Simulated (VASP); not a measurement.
**RbIO$_{3}$ (strained database structure), PBE single-point calculation: the unnamed code's output and VASP's**

```yaml
crystal:
  lattice:
    - [3.08696, 1.78226, 2.73792]
    - [-3.08696, 1.78226, 2.73792]
    - [0.00000, -3.56451, 2.73792]
  atoms:
    - { symbol: Rb, position: [0.50975, 0.50975, 0.50975] }
    - { symbol: I, position: [0.99929, 0.99929, 0.99929] }
    - { symbol: O, position: [0.04377, 0.59512, 0.04377] }
    - { symbol: O, position: [0.04377, 0.04377, 0.59512] }
    - { symbol: O, position: [0.59512, 0.04377, 0.04377] }
```

The unnamed code printed

```
SCF 1 converged in 7 iterations: F = -12479.654904 eV  dr2 = 5.13e-9
  greatest PAW one-centre occupation: 0.999 electrons in one spin orbital (limit 2), on the I atom at site 1 (counted from 0), in its partial waves of l = 2
NSCF: frozen V_eff on 8 k-points
SCF converged after 7 iterations
Free energy (F): -12479.654904 eV
Harris-Foulkes:  -12479.654904 eV  (|F-HF|=7.84e-9)
Internal energy: -12479.654904 eV  (E = F + TS)
E sigma→0 (E₀):  -12479.654904 eV
Fermi energy:    7.207893 eV
--- Per-component energies (eV) ---
  E_band       = -493.331153
  E_kinetic    = 911.519302
  E_local      = -3900.458534  (includes V_loc(G=0)·N_el)
  E_nonlocal   = 226.130762
  E_hartree    = 1688.667126
  E_xc         = -481.807230
  E_vxc        = -550.314404  (∫ρ·V_xc dr)
  E_paw        = -7906.911222  (= ΣΔE_a)
  E_vpaw       = -557.550893  (= ΣTr[D̂ρ^β])
  E_aug_tail   = 0.007389  (compensation charges beyond the density's cutoff)
  E_ewald      = -3016.802496
  E_smearing   = -0.000000  (= −TS)
  E_closure    = 0.000000  (closes the sum)
  Σ components = -12479.654904   (vs F -12479.654904, Δ=0.00e0)
--- Forces (eV/Å), atoms counted from 1 ---
  atom   1  Rb    -0.00000000     0.00000000    -0.00320022
  atom   2  I      0.00000000    -0.00000000     0.84524354
  atom   3  O      0.52843785    -0.30509374    -0.28067816
  atom   4  O      0.00000000     0.61018747    -0.28067816
  atom   5  O     -0.52843785    -0.30509374    -0.28067816
  max |Σ_I F_I| component: 8.84e-6 eV/Å
--- Stress (GPa, compression-positive) ---
        6.153917       0.000000       0.000000
        0.000000       6.153917       0.000000
        0.000000       0.000000       2.856166
  P = ⅓ Tr σ = 5.0547 GPa (50.547 kbar)
--- Band table (eV; the first three rows and the last of 32) ---
  k-point 0: bands = ["-41.1591", "-41.1591", "-41.0431", "-41.0431", "-40.9899", "-18.7183", "-14.4338", "-11.3824", "-11.3824", "-3.5938", "-2.8746", "-2.8746", "-2.8061", "-0.2507", "-0.2507", "-0.0996", "4.0482", "4.0482", "4.3343", "4.5088", "4.5088", "4.6549", "11.2340", "12.5220", "12.5220", "13.1169", "13.1169"]
  k-point 1: bands = ["-41.1591", "-41.1590", "-41.0431", "-41.0430", "-40.9899", "-18.7144", "-14.4016", "-11.4435", "-11.3803", "-3.8482", "-2.8856", "-2.8598", "-2.8065", "-0.3170", "-0.2452", "0.5206", "3.9895", "4.0086", "4.1886", "4.4730", "4.5783", "4.6296", "11.4001", "12.0844", "12.3659", "13.2994", "13.3127"]
  k-point 2: bands = ["-41.1591", "-41.1589", "-41.0431", "-41.0429", "-40.9899", "-18.7066", "-14.3331", "-11.5698", "-11.3763", "-4.2507", "-2.8917", "-2.8300", "-2.7886", "-0.2985", "-0.2345", "1.4834", "3.8714", "3.8868", "4.1767", "4.3986", "4.5683", "4.6046", "10.6650", "12.1586", "12.2712", "13.4372", "13.7341"]
  k-point 31: bands = ["-41.1587", "-41.1587", "-41.0428", "-41.0428", "-40.9900", "-18.6852", "-13.9738", "-11.6757", "-11.6757", "-6.0569", "-3.0145", "-3.0145", "-3.0004", "1.7940", "1.7940", "1.8923", "3.4280", "3.4280", "4.7936", "4.7936", "5.0844", "5.9752", "8.4545", "8.4545", "9.9599", "14.4910", "15.5130"]
```

Datasets and cutoffs are each program's own. VASP's cell holds 34 valence electrons and the unnamed code's 44. The unnamed code's stress includes a Pulay correction; VASP's doesn't.

Problem. What does VASP give for the same cell and level of theory?

Solution. gap between bands v and c 2.46 eV; least direct gap 2.46 eV; pressure 4.8 GPa; largest force 0.85 eV/Å.

From OUTCAR

```
k-points           NKPTS =     32   k-points in BZ     NKDIM =     32   number of bands    NBANDS=     25

   NELECT =      34.0000    total number of electrons

   dimension x,y,z NGX =    36 NGY =   36 NGZ =   36
   dimension x,y,z NGXF=    72 NGYF=   72 NGZF=   72

  energy-cutoff  :      520.00
  volume of cell :       90.38
      direct lattice vectors                 reciprocal lattice vectors
     3.086957677  1.782255846  2.737918423     0.161971770  0.093514445  0.121746992
    -3.086957677  1.782255846  2.737918423    -0.161971770  0.093514445  0.121746992
     0.000000000 -3.564511691  2.737918423     0.000000000 -0.187028890  0.121746992

 k-points in reciprocal lattice and weights: KPOINTS created by Atomic Simulation Env
   0.00000000  0.00000000  0.00000000       0.005
   0.16666667 -0.00000000  0.00000000       0.028
   0.33333333  0.00000000 -0.00000000       0.028
   0.50000000 -0.00000000 -0.00000000       0.014
   0.16666667  0.16666667  0.00000000       0.028
   0.33333333  0.16666667  0.00000000       0.056
   0.50000000  0.16666667  0.00000000       0.056
  -0.33333333  0.16666667  0.00000000       0.056
   ...

 E-fermi :   2.5634

 k-point     1 :       0.0000    0.0000    0.0000
  band No.  band energies     occupation
      1     -22.5282      2.00000
      2     -18.2719      2.00000
      3     -15.2384      2.00000
      4     -15.2384      2.00000
      5      -7.3942      2.00000
      6      -6.6872      2.00000
      7      -6.6872      2.00000
      8      -6.6200      2.00000
      9      -4.0548      2.00000
     10      -4.0548      2.00000
     11      -3.9325      2.00000
     12       0.2335      2.00000
     13       0.2335      2.00000
     14       0.5125      2.00000
     15       0.6916      2.00000
     16       0.6916      2.00000
     17       0.8406      2.00000
     18       7.4096      0.00000
     19       8.6497      0.00000
     20       8.6497      0.00000
     21       9.3029      0.00000
     22       9.3029      0.00000
     23       9.4889      0.00000
     24      10.8587      0.00000
     25      10.8587      0.00000

 k-point     2 :       0.1667   -0.0000    0.0000
  band No.  band energies     occupation
      1     -22.5243      2.00000
      2     -18.2400      2.00000
      3     -15.2985      2.00000
      4     -15.2364      2.00000
      5      -7.6500      2.00000
      6      -6.6990      2.00000
      7      -6.6725      2.00000
      8      -6.6198      2.00000
      9      -4.1310      2.00000
     10      -4.0492      2.00000
     11      -3.3001      2.00000
     12       0.1747      2.00000
     13       0.1933      2.00000
     14       0.3683      2.00000
     15       0.6556      2.00000
     16       0.7591      2.00000
     17       0.8146      2.00000
     18       7.5687      0.00000
     19       8.2252      0.00000
     20       8.4981      0.00000
     21       9.4577      0.00000
     22       9.4964      0.00000
     23       9.7110      0.00000
     24      10.7527      0.00000
     25      11.2834      0.00000

 k-point     3 :       0.3333    0.0000   -0.0000
  band No.  band energies     occupation
      1     -22.5164      2.00000
      2     -18.1722      2.00000
      3     -15.4224      2.00000
      4     -15.2324      2.00000
      5      -8.0539      2.00000
      6      -6.7060      2.00000
      7      -6.6427      2.00000
      8      -6.6017      2.00000
      9      -4.1126      2.00000
     10      -4.0383      2.00000
     11      -2.3333      2.00000
     12       0.0547      2.00000
     13       0.0719      2.00000
     14       0.3577      2.00000
     15       0.5806      2.00000
     16       0.7525      2.00000
     17       0.7834      2.00000
     18       6.8133      0.00000
     19       8.2954      0.00000
     20       8.4341      0.00000
     21       9.6064      0.00000
     22       9.9181      0.00000
     23      10.2754      0.00000
     24      11.0885      0.00000
     25      12.1631      0.00000

 k-point     4 :       0.5000   -0.0000   -0.0000
  band No.  band energies     occupation
      1     -22.5125      2.00000
      2     -18.1362      2.00000
      3     -15.4867      2.00000
      4     -15.2305      2.00000
      5      -8.2199      2.00000
      6      -6.7040      2.00000
      7      -6.6276      2.00000
      8      -6.5924      2.00000
      9      -4.0969      2.00000
     10      -4.0331      2.00000
     11      -1.9147      2.00000
     12      -0.0046      2.00000
     13       0.0267      2.00000
     14       0.4251      2.00000
     15       0.5416      2.00000
     16       0.7180      2.00000
     17       0.8252      2.00000
     18       6.1836      0.00000
     19       8.2194      0.00000
     20       8.6808      0.00000
     21       9.7188      0.00000
     22      10.1636      0.00000
     23      10.7274      0.00000
     24      11.5197      0.00000
     25      11.8987      0.00000

 ...

  Total        3.2962724      3.2962724      1.5085223      0.0000000      0.0000000     -0.0000000
  in kB       58.4334052     58.4334052     26.7417502      0.0000000      0.0000000     -0.0000000
  external PRESSURE =      47.8695202 kB  Pullay stress =       0.0000000 kB

 POSITION                                       TOTAL-FORCE (eV/Angst)
 -----------------------------------------------------------------------------------
      0.00000     -0.00000      4.18692        -0.000000      0.000000     -0.001735
      0.00000     -0.00000      8.20793        -0.000000     -0.000000      0.846868
     -1.70200      0.98265      1.86908         0.491735     -0.283903     -0.281711
      0.00000     -1.96530      1.86908        -0.000000      0.567807     -0.281711
      1.70200      0.98265      1.86908        -0.491735     -0.283903     -0.281711
 -----------------------------------------------------------------------------------
    total drift:                               -0.000000      0.000000      0.000217

  FREE ENERGIE OF THE ION-ELECTRON SYSTEM (eV)
  ---------------------------------------------------
  free  energy   TOTEN  =       -22.0056922126 eV

  energy  without entropy=      -22.0056922126  energy(sigma->0) =      -22.00569221
```

Timing: the PBE single point behind this (5 atoms in its input) needed 83 s on one MPI rank of Intel Xeon Platinum 8488C. Launch command: `mpirun -np 1 vasp_std`. The host was shared with other jobs, which can slow a run.
